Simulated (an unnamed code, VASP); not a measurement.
# Cross-check of CoRh2O4 between VASP and the unnamed code, part 2 of 2

Wanted: the spread between two codes on one cell, functional and k mesh.

VASP 6.6.1 and the unnamed code.

So far: Starting point; VASP: single point, PBE, DFT+U.

In doubt: warnings of the run leave room for a lower electronic state, so energies may not be the lowest and differences between runs may mislead.

## Step 3: unnamed code: single point, PBE, DFT+U

Level of this step: the unnamed code beside VASP: Kohn-Sham DFT, plane waves, PBE, DFT+U (unnamed code).

The unnamed code runs on its default PAW (the set named soft_2) files.

The same cell, functional, mesh and smearing now go to the unnamed code, which takes its cutoff from its data sets.

Contents of input.yaml:

```yaml
crystal:
  lattice:
    - [0.0, 4.2517911642, 4.2517911642]
    - [4.2517911642, 0.0, 4.2517911642]
    - [4.2517911642, 4.2517911642, 0.0]
  atoms:
    - { symbol: Co, position: [0.5, 0.5, 0.5], spin: 3.0 }
    - { symbol: Co, position: [0.75, 0.75, 0.75], spin: 3.0 }
    - { symbol: Rh, position: [0.125, 0.125, 0.625], spin: 1.0 }
    - { symbol: Rh, position: [0.125, 0.125, 0.125], spin: 1.0 }
    - { symbol: Rh, position: [0.125, 0.625, 0.125], spin: 1.0 }
    - { symbol: Rh, position: [0.625, 0.125, 0.125], spin: 1.0 }
    - { symbol: O, position: [0.88386296, 0.34841111, 0.88386296] }
    - { symbol: O, position: [0.88386296, 0.88386296, 0.88386296] }
    - { symbol: O, position: [0.88386296, 0.88386296, 0.34841111] }
    - { symbol: O, position: [0.36613704, 0.36613703, 0.9015889] }
    - { symbol: O, position: [0.36613703, 0.9015889, 0.36613704] }
    - { symbol: O, position: [0.34841111, 0.88386296, 0.88386296] }
    - { symbol: O, position: [0.36613704, 0.36613703, 0.36613704] }
    - { symbol: O, position: [0.9015889, 0.36613704, 0.36613703] }
hamiltonian:
  xc: pbe
  pseudopotentials: { kind: paw }
  hubbard:
    sites:
      - { species: Co, l: d, u_eff: 3.5 }
      - { species: Rh, l: d, u_eff: 2.0 }
magnetization:
  spin_polarized: true
kpoints:
  mp_grid: { grid: [6, 6, 6] }
scf:
  occupations: { method: fermi_dirac, width: 0.02 }
  n_extra_bands: 14
output:
  forces: true
  stress: true
  eigenvalues: true
```

Run with:

```console
dft run input.yaml --threads 4 --pin off --max-ram 9216MiB --backend cpu --events-out ev --progress --plain --runs-dir out
```

Numbers of over 12 decimals in the logs are rounded to 6 here.

Log:

```text
Warning: the band count 89 (scf.n_extra_bands) hosts the net moment |M| = 10.0000 μB (N_el = 150) but caps the reachable moment at 2·n_bands − N_el = 28.0000 μB, below the 96 bands that the automatic rule leaves for it — a moment growing past the seed, or the majority channel's smearing tail, pins there with fewer empty majority states than that count leaves; raise or omit scf.n_extra_bands unless the cap is intended
Co: projections on atomic orbitals take those of the free atom [Ne] 3s2 3p6 3d7 4s2, of charge +0.00 (hamiltonian.pseudopotentials.projection_atoms); the dataset's partial waves leave at most 1.4e-6 of an orbital's norm unspanned inside its sphere
Rh: projections on atomic orbitals take those of the free atom [Ar 3d10] 4s2 4p6 4d8 5s1, of charge +0.00 (hamiltonian.pseudopotentials.projection_atoms); the dataset's partial waves leave at most 8.9e-6 of an orbital's norm unspanned inside its sphere
O: projections on atomic orbitals take those of the free atom [He] 2s2 2p4, of charge +0.00 (hamiltonian.pseudopotentials.projection_atoms); the dataset's partial waves leave at most 1.9e-8 of an orbital's norm unspanned inside its sphere
scf.n_extra_bands = 14 over 75 filled bands (N_el = 150.0): the run solves 89 bands
Engine: dft, aarch64-unknown-linux-gnu
Pseudopotentials: kind: paw
Pseudopotential: Co, paw, valence charge 17, recommended cutoff 420 eV (normal), Co.paw
Pseudopotential: Rh, paw, valence charge 17, recommended cutoff 420 eV (normal), Rh.paw
Pseudopotential: O, paw, valence charge 6, recommended cutoff 420 eV (normal), O.paw
Functional definition: PBE
  parameter kappa = 0.804
  parameter beta = 0.066725
  exchange = pbe_x(kappa = kappa, mu = beta*pi^2/3)
  correlation = pbe_c(beta = beta)
Crystal: 14 atoms, lattice volume = 153.725 Å³
Basis set: ecut = 420 eV, 2975 PW (Γ), exchange–correlation on 90×90×90 points (8 copies of the dense FFT grid, shifted against one another)
Bands: 89, of which v1, the nominal top of the filled ones, is band 75 counted from 1 (74 counted from 0)
Symmetry: 48 space group operations
Space group: Fd-3m (ITA 227), of the structure as read, at distance tolerance 5.4e-5 Å
Magnetic group: BNS 227.128 (UNI 1630), of the structure as read, at distance tolerance 5.4e-5 Å
k-points: 16 of 216
Non-local potential: Co, projectors of the file, l = 0: 3, l = 1: 2, l = 2: 3, l = 3: 1
Non-local potential: Rh, projectors of the file, l = 0: 3, l = 1: 2, l = 2: 2, l = 3: 1
Non-local potential: O, projectors of the file, l = 0: 2, l = 1: 2, l = 2: 1
PAW form: soft (Blöchl's): semilocal exchange-correlation on the pseudo side does not see the compensation charge
PAW one-centre angular grid: Co, 590 points (default); XC on 64 Gauss nodes
PAW one-centre angular grid: Rh, 590 points (default); XC on 64 Gauss nodes
PAW one-centre angular grid: O, 110 points (default); XC on 64 Gauss nodes
Initial density: superposition of atomic densities (chi_scale 0.1, normalization cell, long waves kept (reshape's long-wave potential 0.08 eV rms))
Starting moments: Σ|m| = 10 μB on 6 of 14 sites
Initial wavefunctions: pseudopotential atomic-orbital guess
Functional: x = pbe(κ = 0.804, μ = 0.219515), c = pbe(β = 0.066725)
SCF iter   1: F=—  HF=-40408.283032 eV  |F-HF|=—  |Δ(HF+E_count)|=         —  Δρ=3.56e-1 (↑9.39e-2 ↓3.56e-1)  dr2=2.92e2  dr2_m=3.13e1  M=6.000 μB ∫|m|=6.103 μB  β_m=0.30  ethr=3.10e-3  ⟨swp⟩=6.0  Hψ=9699  notcnv=0
preconditioner: auto → Kerker (q_TF=auto, 2.717 Å⁻¹)  [metal: Δε(μ)=0.007 eV  Ē_g=9.733 eV  σ=0.020 eV  W_gap=0.08  n_scr=58 (ndim 8)  ℏωp=30.2 eV  f_vac=0.000  D(μ)=8.70/eV (n_scr^D=64)]
spin=Collinear: Kerker preconditioning applied to the charge; magnetization (m = ρ↑ − ρ↓) channel mixes plain (no charge-response kernel on spin).
SCF iter   2: F=—  HF=-40384.461249 eV  |F-HF|=—  |Δ(HF+E_count)|=    2.38e1  Δρ=1.66e-1 (↑6.34e-2 ↓1.66e-1)  dr2=3.43e1  dr2_m=6.27e0  M=6.437 μB ∫|m|=6.632 μB  β_m=0.30  ethr=3.10e-3  ⟨swp⟩=3.5  Hψ=7208  notcnv=0  defer=83
SCF iter   3: F=—  HF=-40383.045680 eV  |F-HF|=—  |Δ(HF+E_count)|=    1.42e0  Δρ=5.91e-2 (↑4.50e-2 ↓5.91e-2)  dr2=5.37e0  dr2_m=1.04e0  M=6.000 μB ∫|m|=6.031 μB  β_m=0.30  ethr=3.10e-3  ⟨swp⟩=2.6  Hψ=6229  notcnv=0  defer=120
SCF iter   4: F=—  HF=-40384.979033 eV  |F-HF|=—  |Δ(HF+E_count)|=    1.93e0  Δρ=6.32e-2 (↑3.04e-2 ↓6.32e-2)  dr2=4.94e0  dr2_m=2.17e0  M=6.000 μB ∫|m|=6.100 μB  β_m=0.30  ethr=3.10e-3  ⟨swp⟩=2.3  Hψ=5316  notcnv=0  defer=130
SCF iter   5: F=—  HF=-40386.238161 eV  |F-HF|=—  |Δ(HF+E_count)|=    1.26e0  Δρ=4.45e-2 (↑2.15e-2 ↓4.45e-2)  dr2=2.72e0  dr2_m=1.09e0  M=6.000 μB ∫|m|=6.064 μB  β_m=0.30  ethr=3.10e-3  ⟨swp⟩=2.0  Hψ=3630  notcnv=0  defer=128
SCF iter   6: F=—  HF=-40386.695126 eV  |F-HF|=—  |Δ(HF+E_count)|=   4.57e-1  Δρ=2.55e-2 (↑1.24e-2 ↓2.55e-2)  dr2=5.53e-1  dr2_m=4.71e-1  M=6.000 μB ∫|m|=6.046 μB  β_m=0.30  ethr=1.81e-3  ⟨swp⟩=2.5  Hψ=4389  notcnv=0  defer=128
SCF iter   7: F=—  HF=-40387.062938 eV  |F-HF|=—  |Δ(HF+E_count)|=   3.68e-1  Δρ=1.90e-2 (↑1.02e-2 ↓1.90e-2)  dr2=2.92e-1  dr2_m=2.66e-1  M=6.000 μB ∫|m|=6.043 μB  β_m=0.30  ethr=3.69e-4  ⟨swp⟩=2.0  Hψ=3746  notcnv=0  defer=126
Mixer restart at iter 7: flushing history
[...]
Symmetry: 8 space group operations
k-points: 36 of 216
Initial density: read from a saved state, or passed on in memory by an earlier SCF of this step, an earlier step, the calling program or the single point that the run made first
Starting moments: Σ|m| = 10 μB on 6 of 14 sites; this step starts from the density that it was given
Initial wavefunctions: those read from a saved state, or passed on in memory by an earlier step or the calling program
iter 1 solved again at ethr=1.22e-12 eV; its pass at ethr=6.67e-7 eV (dr2=1.83e-9 eV) is discarded
SCF iter   1: F=—  HF=-40387.507408 eV  |F-HF|=—  |Δ(HF+E_count)|=         —  Δρ=9.51e-7 (↑5.53e-7 ↓9.51e-7)  dr2=1.83e-9  dr2_m=1.65e-10  M=6.000 μB ∫|m|=6.041 μB  ethr=1.22e-12  ⟨swp⟩=1.0  Hψ=27257  notcnv=0
preconditioner: auto → Resta (q_TF=auto, 2.717 Å⁻¹)  ε∞=11.0  [insulator: Δε(μ)=1.531 eV  Ē_g=9.554 eV  σ=0.020 eV  W_gap=1.00  n_scr=58 (ndim 8)  ℏωp=30.2 eV  f_vac=0.061  D(μ)=0.00/eV (n_scr^D=0)  ε∞_Penn≈11.0]
spin=Collinear: Resta preconditioning applied to the charge; magnetization (m = ρ↑ − ρ↓) channel mixes plain (no charge-response kernel on spin).
SCF iter   2: F=—  HF=-40387.501090 eV  |F-HF|=—  |Δ(HF+E_count)|=   6.32e-3  Δρ=7.20e-4 (↑2.84e-4 ↓7.20e-4)  dr2=9.51e-4  dr2_m=8.82e-5  M=6.000 μB ∫|m|=6.041 μB  ethr=6.67e-7  ⟨swp⟩=1.0  Hψ=23925  notcnv=0
SCF iter   3: F=—  HF=-40387.507415 eV  |F-HF|=—  |Δ(HF+E_count)|=   6.32e-3  Δρ=2.79e-4 (↑2.78e-4 ↓2.79e-4)  dr2=3.32e-4  dr2_m=3.47e-6  M=6.000 μB ∫|m|=6.041 μB  ethr=6.67e-7  ⟨swp⟩=1.0  Hψ=18158  notcnv=0
SCF iter   4: F=—  HF=-40387.507406 eV  |F-HF|=—  |Δ(HF+E_count)|=   9.60e-6  Δρ=2.11e-5 (↑1.72e-5 ↓2.11e-5)  dr2=1.02e-6  dr2_m=1.40e-7  M=6.000 μB ∫|m|=6.041 μB  ethr=2.80e-7  ⟨swp⟩=1.0  Hψ=13110  notcnv=0
an SCF along what the orbitals of the run's state read of its open shells (or to have them read: on a GPU, or by another smearing), with 40 of the crystal's symmetry operations given up (36 k-points in place of 16), reached no lower state that the run goes on to. This is no proof of a minimum
WARN: an SCF from ferrimagnetic starting moments (-3.00, 3.00, 1.00, 1.00, 1.00, 1.00, 0.00, 0.00, 0.00, 0.00, 0.00, 0.00, 0.00, 0.00 Bohr magnetons, atom by atom) was not made, by what the run has read of turns of its moments that order reads lower: the deck asks for what bars it, or types moments that do (magnetization.spin_polarized, in the input reference, names some of the keys), or the run goes by scf.lower_state_search: light, the default, which as a rule tries one only behind a close that has lost an order of both signs, or on which an open d or half-filled 4f shell of a PAW file has lost a moment that was set nearer to Hund's than to what is left; [rest of the remark cut]
SCF converged after 18 iterations
an eigenvalue changed by more than its tolerance at an iteration that met the thresholds in force, so the SCF went on 1 time: the last check found none over its tolerance
Magnetization: 6.0000 μB (78.0000 up, 72.0000 down)
Absolute magnetization: 6.0346 μB (∫|ρ↑−ρ↓|, with the PAW one-centre terms)
Spin contamination: 0.0228 ħ² per cell (⟨S²⟩ above its minimum at these occupations)
Per-site moments (μB) at R_I (Å): [(2.420152, 0.813293), (2.420152, 0.813293), (0.039481, 0.846985), (0.039481, 0.846985), (0.039481, 0.846985), (0.039481, 0.846985), (0.041803, 0.813293), (0.041803, 0.813293), (0.041803, 0.813293), (0.041803, 0.813293), (0.041803, 0.813293), (0.041803, 0.813293), (0.041803, 0.813293), (0.041803, 0.813293)]
Free energy (F): -40387.507408 eV
Harris-Foulkes:  -40387.507408 eV  (|F-HF|=8.59e-10)
Internal energy: -40387.507408 eV  (E = F + TS)
E sigma→0 (E₀):  -40387.507408 eV
Fermi energy:    13.366406 eV
--- Per-component energies (eV) ---
  E_band       = -1513.582181
  E_kinetic    = 4575.003582
  E_local      = -17825.911414  (includes V_loc(G=0)·N_el)
  E_nonlocal   = 2741.084056
  E_hartree    = 6827.255300
  E_xc         = -1780.652047
  E_vxc        = -2257.594466  (∫ρ·V_xc dr)
  E_hubbard    = 5.435867  (on-site DFT+U / exact-exchange correction)
  E_vhub       = -44.898611  (the Hubbard potential's part of the band-sum identity)
  E_paw        = -18650.984480  (= ΣΔE_a)
  E_vpaw       = -2355.803847  (= ΣTr[D̂ρ^β])
  E_aug_tail   = 0.024603  (compensation charges beyond the density's cutoff)
  E_ewald      = -16278.762874
  E_smearing   = -0.000000  (= −TS)
  E_closure    = -0.000000  (closes the sum)
  Σ components = -40387.507408   (vs F -40387.507408, Δ=0.00e0)
--- Forces (eV/Å), atoms counted from 1 ---
  atom   1  Co     0.00000000     0.00000000     0.00000000
  atom   2  Co    -0.00000000    -0.00000000     0.00000000
  atom   3  Rh    -0.00000000    -0.00000000    -0.00000000
  atom   4  Rh    -0.00000000    -0.00000000     0.00000000
  atom   5  Rh    -0.00000000    -0.00000000    -0.00000000
  atom   6  Rh    -0.00000000    -0.00000000    -0.00000000
  atom   7  O     -0.12987960     0.12987960    -0.12987960
  atom   8  O      0.12987960     0.12987960     0.12987960
  atom   9  O     -0.12987960    -0.12987960     0.12987960
  atom  10  O      0.12987960     0.12987960    -0.12987960
  atom  11  O      0.12987960    -0.12987960     0.12987960
  atom  12  O      0.12987960    -0.12987960    -0.12987960
  atom  13  O     -0.12987960    -0.12987960    -0.12987960
  atom  14  O     -0.12987960     0.12987960     0.12987960
  max |Σ_I F_I| component: 8.33e-17 eV/Å
--- Stress (GPa, compression-positive) ---
        6.586250      -0.000000       0.000000
       -0.000000       6.586250      -0.000000
       -0.000000      -0.000000       6.586250
  P = ⅓ Tr σ = 6.5862 GPa (65.862 kbar)
--- Band table (eV; the first three rows and the last of 32) ---
  k-point 0 ↑: bands = [... 71 lower, 11.2151, 11.7474, 11.7474, 11.7474, 12.2457, 12.2457, 12.2457, 15.7120, ... 10 higher]
  k-point 1 ↑: bands = [... 71 lower, 11.6625, 11.7474, 11.8078, 11.8078, 12.2241, 12.2241, 12.2664, 15.5882, ... 10 higher]
  k-point 2 ↑: bands = [... 71 lower, 11.7474, 11.8737, 11.9327, 11.9327, 12.1853, 12.1853, 12.2799, 15.3562, ... 10 higher]
  k-point 15 ↓: bands = [... 71 lower, 12.3467, 14.2973, 14.2973, 14.7291, 14.7291, 15.0082, 15.0082, 15.5897, ... 10 higher]
Occupation matrices written to <dir>
```

The job ended after 2.6 min (4 threads of Arm Neoverse N1, shared host; peak memory 3.1 GiB; 10 min of CPU time).

Reading the cycles: dr2 is the Hartree energy of the density residual (eV), the measure of convergence; HF is the Harris–Foulkes estimate of the energy, which meets the free energy F at convergence.

The run ends at a pressure of 6.59 GPa, with forces up to 0.22 eV/Å.

## Step 4: Side by side

Known differences besides the PAW data sets themselves: U acts on the PAW sphere in VASP and on atomic orbitals in the unnamed code, so only states and trends compare; the data sets hold 150 valence electrons in the unnamed code (default PAW (the set named soft_2) files) and 126 in VASP; the cutoff is 420 eV in the unnamed code and 480 eV in VASP (PREC = Normal); site moments are counted in spheres of each program's own size. Total energies have different zeros and are not compared.

Compared:

| quantity | unnamed code | VASP | difference |
| --- | --- | --- | --- |
| pressure (GPa) | 6.59 | 5.40 | +1.19 |
| gap on the k mesh (eV) | 1.531 | 1.454 | +0.077 |
| total moment (μB) | 6.00 | 6.00 | 0.00 |
| moment on Co1 (μB) | 2.42 | 2.66 | -0.24 |
| moment on Co2 (μB) | 2.42 | 2.66 | -0.24 |
| moment on Rh3 (μB) | 0.04 | 0.05 | -0.01 |
| moment on Rh4 (μB) | 0.04 | 0.05 | -0.01 |
| moment on Rh5 (μB) | 0.04 | 0.05 | -0.01 |
| moment on Rh6 (μB) | 0.04 | 0.05 | -0.01 |

Forces on 10 of the 14 atoms, picked by the larger force of the two programs (eV/Å; atoms numbered as in POSCAR):

| atom | unnamed code x, y, z | VASP x, y, z |
| --- | --- | --- |
| Co1 | 0.000, 0.000, 0.000 | 0.000, 0.000, 0.000 |
| Co2 | 0.000, 0.000, 0.000 | 0.000, 0.000, 0.000 |
| O7 | -0.130, 0.130, -0.130 | -0.086, 0.086, -0.086 |
| O8 | 0.130, 0.130, 0.130 | 0.086, 0.086, 0.086 |
| O9 | -0.130, -0.130, 0.130 | -0.086, -0.086, 0.086 |
| O10 | 0.130, 0.130, -0.130 | 0.086, 0.086, -0.086 |
| O11 | 0.130, -0.130, 0.130 | 0.086, -0.086, 0.086 |
| O12 | 0.130, -0.130, -0.130 | 0.086, -0.086, -0.086 |
| O13 | -0.130, -0.130, -0.130 | -0.086, -0.086, -0.086 |
| O14 | -0.130, 0.130, 0.130 | -0.086, 0.086, 0.086 |

The forces differ by 33 meV/Å r.m.s., which is 51.0 % of the r.m.s. force of 0.07 eV/Å (both taken over all components). The unnamed code's pressure holds a Pulay correction of 0.74 GPa; VASP's holds none.

## Step 5: Results

```yaml
difference_in_moment_on_co1_single_point_pbe_dft_u: -0.24 μB
```

**Reading.** The difference in moment on Co1 is -0.24 μB (single point, PBE, DFT+U). How closely two codes agree says nothing of how well the functional describes the real material.

[Lines on the potential files, build, host, timing and source positions are cut from VASP's logs without a mark.]

[Logs are printed without paths, hosts, clocks, repeated set-up lines and the standing remarks that a program may print on its own settings, such as how far it seeks lower states.]

[Hosts, paths, dates, database ids (printed as entryN), source tags and the programs' standing remarks are cut or masked in the printed files.]
